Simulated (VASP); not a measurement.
Input of a VASP 6.6.1 run:

The input INCAR:

```
ALGO     = Normal         # electronic algorithm
EDIFF    = 1E-6           # SCF threshold, eV
EDIFFG   = -0.01          # ionic threshold
ENCUT    = 600            # plane-wave cutoff, eV
GGA      = PE             # functional
IBRION   = 2              # ionic algorithm
ISIF     = 3              # what is computed and relaxed
ISMEAR   = -1             # smearing method
ISPIN    = 2              # spin polarisation
LASPH    = T              # aspherical terms in the spheres
LCHARG   = F              # write CHGCAR
LMAXMIX  = 4              # l up to which the mixer works
LORBIT   = 11             # projections on sites
LREAL    = F              # projectors in reciprocal space
LWAVE    = F              # write WAVECAR
MAGMOM   = 4 0 0          # initial moments
NELM     = 100            # most SCF steps
NSW      = 60             # ionic steps
PREC     = Accurate       # precision mode
SIGMA    = 0.05           # smearing width, eV
```

KPOINTS

```
k-points
0
Gamma
  7 7 7
```

Contents of POSCAR:

```
MnCl2
1.0
    1.8430000000      1.0640565461      5.8233333333
   -1.8430000000      1.0640565461      5.8233333333
    0.0000000000     -2.1281130922      5.8233333333
Mn Cl
1 2
Direct
    0.0000000000      0.0000000000      0.0000000000
    0.7500000000      0.7500000000      0.7500000000
    0.2500000000      0.2500000000      0.2500000000
```

Potentials or basis: VASP PAW PBE potentials, release 64 (Mn_pv, Cl).

Run with:

```bash
$ cat potpaw_PBE.64/Mn_pv/POTCAR potpaw_PBE.64/Cl/POTCAR > POTCAR
$ mpirun -np 1 vasp_std > vasp.out
```

(1) Estimate the relaxed volume.

(2) Estimate the net moment.

(3) Estimate the space group after relaxing (to 0.05 Å).

## Answers

(1) 26.03 Å³/atom.

(2) 5.00 μB per cell.

(3) R-3m (No. 166).

Caveat: a cell with one magnetic atom can't hold antiferromagnetic order, which such compounds often take.

Time and hardware: the PBE cell relaxation behind this (3 atoms in its input) took 64 min (wall time) on one MPI rank of Intel Xeon Platinum 8488C (Sapphire Rapids). The host was shared with other jobs.
